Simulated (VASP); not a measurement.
# YRh (Pm-3m) in VASP: single point with PBEsol

Aim: the single point of YRh with PBEsol.

All numbers are computed with VASP 6.6.1; they aren't measurements. Logs are shortened: lines on timing, memory, paths and dates and some standing lists are left out, and cuts for length are marked.

## 1. The structure

Symmetry: Pm-3m, No. 221, cubic system. Conventional cell: a = 3.407 Å, b = 3.407 Å, c = 3.407 Å, α = 90.00°, β = 90.00°, γ = 90.00°. Y (site symmetry m-3m) has 8 Rh at 2.95 Å as nearest neighbours. Rh (site symmetry m-3m) is surrounded by 8 Y at 2.95 Å.

## 2. Single point, PBEsol

File INCAR:

```
SYSTEM = YRh
PREC     = Accurate       ! precision mode
ENCUT    = 520            ! plane-wave cutoff, eV
EDIFF    = 1E-6           ! SCF threshold, eV
ISMEAR   = 0              ! smearing method
SIGMA    = 0.15           ! smearing width, eV
LREAL    = .FALSE.        ! projectors in reciprocal space
LASPH    = .TRUE.         ! aspherical terms in the spheres
NELM     = 100            ! most SCF steps
ALGO     = Normal         ! electronic algorithm
ISIF     = 2              ! what is computed and relaxed
LWAVE    = .FALSE.        ! write WAVECAR
LCHARG   = .FALSE.        ! write CHGCAR
GGA      = PS             ! functional
NBANDS   = 20             ! bands
```

File KPOINTS:

```
Automatic mesh
0
G
  14 14 14
  0 0 0
```

File POSCAR:

```
YRh
1.0
    3.4070000000      0.0000000000      0.0000000000
    0.0000000000      3.4070000000      0.0000000000
    0.0000000000      0.0000000000      3.4070000000
Y Rh
1 1
Direct
    0.5000000000      0.5000000000      0.5000000000
    0.0000000000      0.0000000000      0.0000000000
```

Potentials or basis: VASP PAW PBE potentials, release 64 (Y_sv, Rh_pv).

On the command line:

```console
$ cat potpaw_PBE.64/Y_sv/POTCAR potpaw_PBE.64/Rh_pv/POTCAR > POTCAR
$ mpirun -np 1 vasp_std > vasp.out
```

OUTCAR:

```text
SYSTEM = YRh
   PREC = Accurate
   ENCUT = 520
   EDIFF = 1E-6
   ISMEAR = 0
   LREAL = .FALSE.
   LASPH = .TRUE.
   NELM = 100
   ISIF = 2
   GGA = PS

 ion  position               nearest neighbor table
   1  0.500  0.500  0.500-   2 2.95   2 2.95   2 2.95   2 2.95   2 2.95   2 2.95   2 2.95   2 2.95

   2  0.000  0.000  0.000-   1 2.95   1 2.95   1 2.95   1 2.95   1 2.95   1 2.95   1 2.95   1 2.95

  LATTYP: Found a simple cubic cell.
 ALAT       =     3.4070000000

  Lattice vectors:

 A1 = (   3.4070000000,   0.0000000000,   0.0000000000)
 A2 = (   0.0000000000,   3.4070000000,   0.0000000000)
 A3 = (   0.0000000000,   0.0000000000,   3.4070000000)

Analysis of symmetry for initial positions (statically):
=====================================================================
 Subroutine PRICEL returns:
 Original cell was already a primitive cell.

 Routine SETGRP: Setting up the symmetry group for a
 simple cubic supercell.

 Subroutine GETGRP returns: Found 48 space group operations
 (whereof 48 operations were pure point group operations)
 out of a pool of 48 trial point group operations.

The static configuration has the point symmetry O_h .

Analysis of symmetry for dynamics (positions and initial velocities):
=====================================================================
 Subroutine PRICEL returns:
 Original cell was already a primitive cell.

 Routine SETGRP: Setting up the symmetry group for a
 simple cubic supercell.

 Subroutine GETGRP returns: Found 48 space group operations
 (whereof 48 operations were pure point group operations)
 out of a pool of 48 trial point group operations.

The dynamic configuration has the point symmetry O_h .

 Subroutine INISYM returns: Found 48 space group operations
 (whereof 48 operations are pure point group operations),
 and found     1 'primitive' translations

----------------------------------------------------------------------------------------

                                     Primitive cell

  volume of cell :      39.5473

  direct lattice vectors                    reciprocal lattice vectors
     3.407000000  0.000000000  0.000000000     0.293513355  0.000000000  0.000000000
     0.000000000  3.407000000  0.000000000     0.000000000  0.293513355  0.000000000
     0.000000000  0.000000000  3.407000000     0.000000000  0.000000000  0.293513355

  length of vectors
     3.407000000  3.407000000  3.407000000     0.293513355  0.293513355  0.293513355

  position of ions in fractional coordinates (direct lattice)
[... 72 lines left out ...]
   ICHARG =      2    charge: 1-file 2-atom 10-const
   ISPIN  =      1    spin polarized calculation?
   LNONCOLLINEAR =      F non collinear calculations
   LSORBIT =      F    spin-orbit coupling
   LASPH  =      T    aspherical Exc in radial PAW
   ENCUT  =  520.0 eV  38.22 Ry    6.18 a.u.   6.33  6.33  6.33*2*pi/ulx,y,z
   NELM   =    100;   NELMIN=  2; NELMDL= -5     # of ELM steps
   EDIFF  = 0.1E-05   stopping-criterion for ELM
   LREAL  =      F    real-space projection
   EDIFFG = 0.1E-04   stopping-criterion for IOM
   NSW    =      0    number of steps for IOM
   IBRION =     -1    ionic relax: 0-MD 1-quasi-New 2-CG
   NFREE  =      0    steps in history (QN), initial steepest desc. (CG)
   ISIF   =      2    stress and relaxation
   ISYM   =      2    0-nonsym 1-usesym 2-fastsym
   POTIM  = 0.5000    time-step for ionic-motion
   TEBEG  =    0.0;   TEEND  =   0.0 temperature during run
   PSTRESS=    0.0 pullay stress
   NELECT =      26.0000    total number of electrons
   NUPDOWN=      -1.0000    fix difference up-down
   EMIN   =  10.00;   EMAX   =-10.00  energy-range for DOS
   EFERMI =   0.00;   METHOD = LEGACY
   ISMEAR =     0;   SIGMA  =   0.15  broadening in eV -4-tet -1-fermi 0-gaus
   EFERMI_NEDOS =   21; number of points for ismear=-14 and -15
   IALGO  =     38    algorithm
   IMIX   =      4    mixing-type and parameters
     AMIX     =   0.40;   BMIX     =  1.00
     AMIX_MAG =   1.60;   BMIX_MAG =  1.00
  volume/ion in A,a.u.               =      19.77       133.44
  Fermi-wavevector in a.u.,A,eV,Ry     =   1.423510  2.690044 27.570578  2.026380
  Thomas-Fermi vector in A             =   2.544100
   LORBIT       =      0    0 simple, 1 ext, 2 COOP (PROOUT), +10 PAW based schemes
   GGA     = PS    functional components
   LHFCALC =     F    Hartree Fock is set to
   AEXX    =    0.0000 exact exchange contribution
   IVDW    =     0    specifies the selected vdW correction
   LEPSILON=     F    determine dielectric tensor
   LRPA    =     F    only Hartree local field effects (RPA)
 non-spin polarized calculation
 Gauss-broadening in eV      SIGMA  =   0.15
  energy-cutoff  :      520.00
  volume of cell :       39.55
 maximum number of plane-waves:      1084
 NGX is ok and might be reduce to    28
   NGX = 13   NGY = 13   NGZ = 13

 number of electron      26.0000003 magnetization

 Free energy of the ion-electron system (eV)
  ---------------------------------------------------
  ext. energy  EPLUGINS =         0.00000000
  ---------------------------------------------------
  free energy    TOTEN  =       -16.56906196 eV

  energy without entropy =      -16.55453167  energy(sigma->0) =      -16.56179682

 E-fermi :   6.5609     XC(G=0): -11.8426

 val. band max:        6.5378548971   @ k =   0.5000   0.3571   0.2143
 cond. band min:       6.5728998421   @ k =   0.5000   0.2857   0.2143
 fundamental gap:      0.0350449450
 Fermi energy:         6.5608804853

 k-point     1 :       0.0000    0.0000    0.0000
  band No.  band energies     occupation
      1     -39.3059      2.00000
      2     -39.3059      2.00000
      3     -39.3059      2.00000
      4     -35.4610      2.00000
      5     -15.2878      2.00000
      6     -15.2878      2.00000
[... 541 lines left out ...]
     19      13.4084      0.00000
     20      17.1955      0.00000

 [... further k-points ...]
[... 5 lines left out ...]
  --------------------------------------------------------------------------------------
  -------------------------------------------------------------------------------------
  Total       -0.6383754     -0.6383754     -0.6383754     -0.0000000      0.0000000     -0.0000000
  in kB      -25.8624900    -25.8624900    -25.8624900     -0.0000000      0.0000000     -0.0000000
  external PRESSURE =     -25.8624900 kB  Pullay stress =       0.0000000 kB

 VOLUME and BASIS-vectors are now :
 -----------------------------------------------------------------------------
  energy-cutoff  :      520.00
  volume of cell :       39.55
      direct lattice vectors                 reciprocal lattice vectors
     3.407000000  0.000000000  0.000000000     0.293513355  0.000000000  0.000000000
     0.000000000  3.407000000  0.000000000     0.000000000  0.293513355  0.000000000
     0.000000000  0.000000000  3.407000000     0.000000000  0.000000000  0.293513355

 POSITION                                       TOTAL-FORCE (eV/Angst)
 -----------------------------------------------------------------------------------
      1.70350      1.70350      1.70350         0.000000      0.000000      0.000000
      0.00000      0.00000      0.00000         0.000000      0.000000      0.000000
 -----------------------------------------------------------------------------------
    total drift:                               -0.000000      0.000000      0.000000

  FREE ENERGIE OF THE ION-ELECTRON SYSTEM (eV)
  ---------------------------------------------------
  free  energy   TOTEN  =       -16.5690619624 eV

  energy  without entropy=      -16.5545316700  energy(sigma->0) =      -16.56179682
```

It took 33 s on 1 thread of Intel Xeon 6975P-C (Granite Rapids), shared host; peak memory 0.25 GiB.

Results:

- Free energy: -16.5691 eV
- Pressure: -2.6 GPa
- Band gap on the k mesh: none (metal or under the smearing width)

Levels at points of the mesh, in eV from the Fermi level:
| k point | band 10 | band 11 | band 12 | band 13 | band 14 | band 15 | band 16 | band 17 |
| --- | --- | --- | --- | --- | --- | --- | --- | --- |
| (0.00, 0.00, 0.00) | -3.88 | -1.64 | -1.64 | -1.64 | 2.25 | 2.25 | 5.97 | 5.97 |
| (0.50, 0.00, 0.00) | -2.48 | -1.78 | -1.78 | -1.30 | 0.41 | 0.44 | 2.37 | 2.37 |
| (0.50, 0.50, 0.00) | -2.60 | -2.60 | -0.66 | 0.26 | 1.82 | 1.82 | 2.93 | 5.43 |
| (0.50, 0.50, 0.50) | -2.39 | -0.99 | -0.99 | -0.99 | -0.61 | -0.61 | 4.96 | 6.91 |

Caveat: the PAW data sets were made with another functional, which shifts forces and pressure a little.
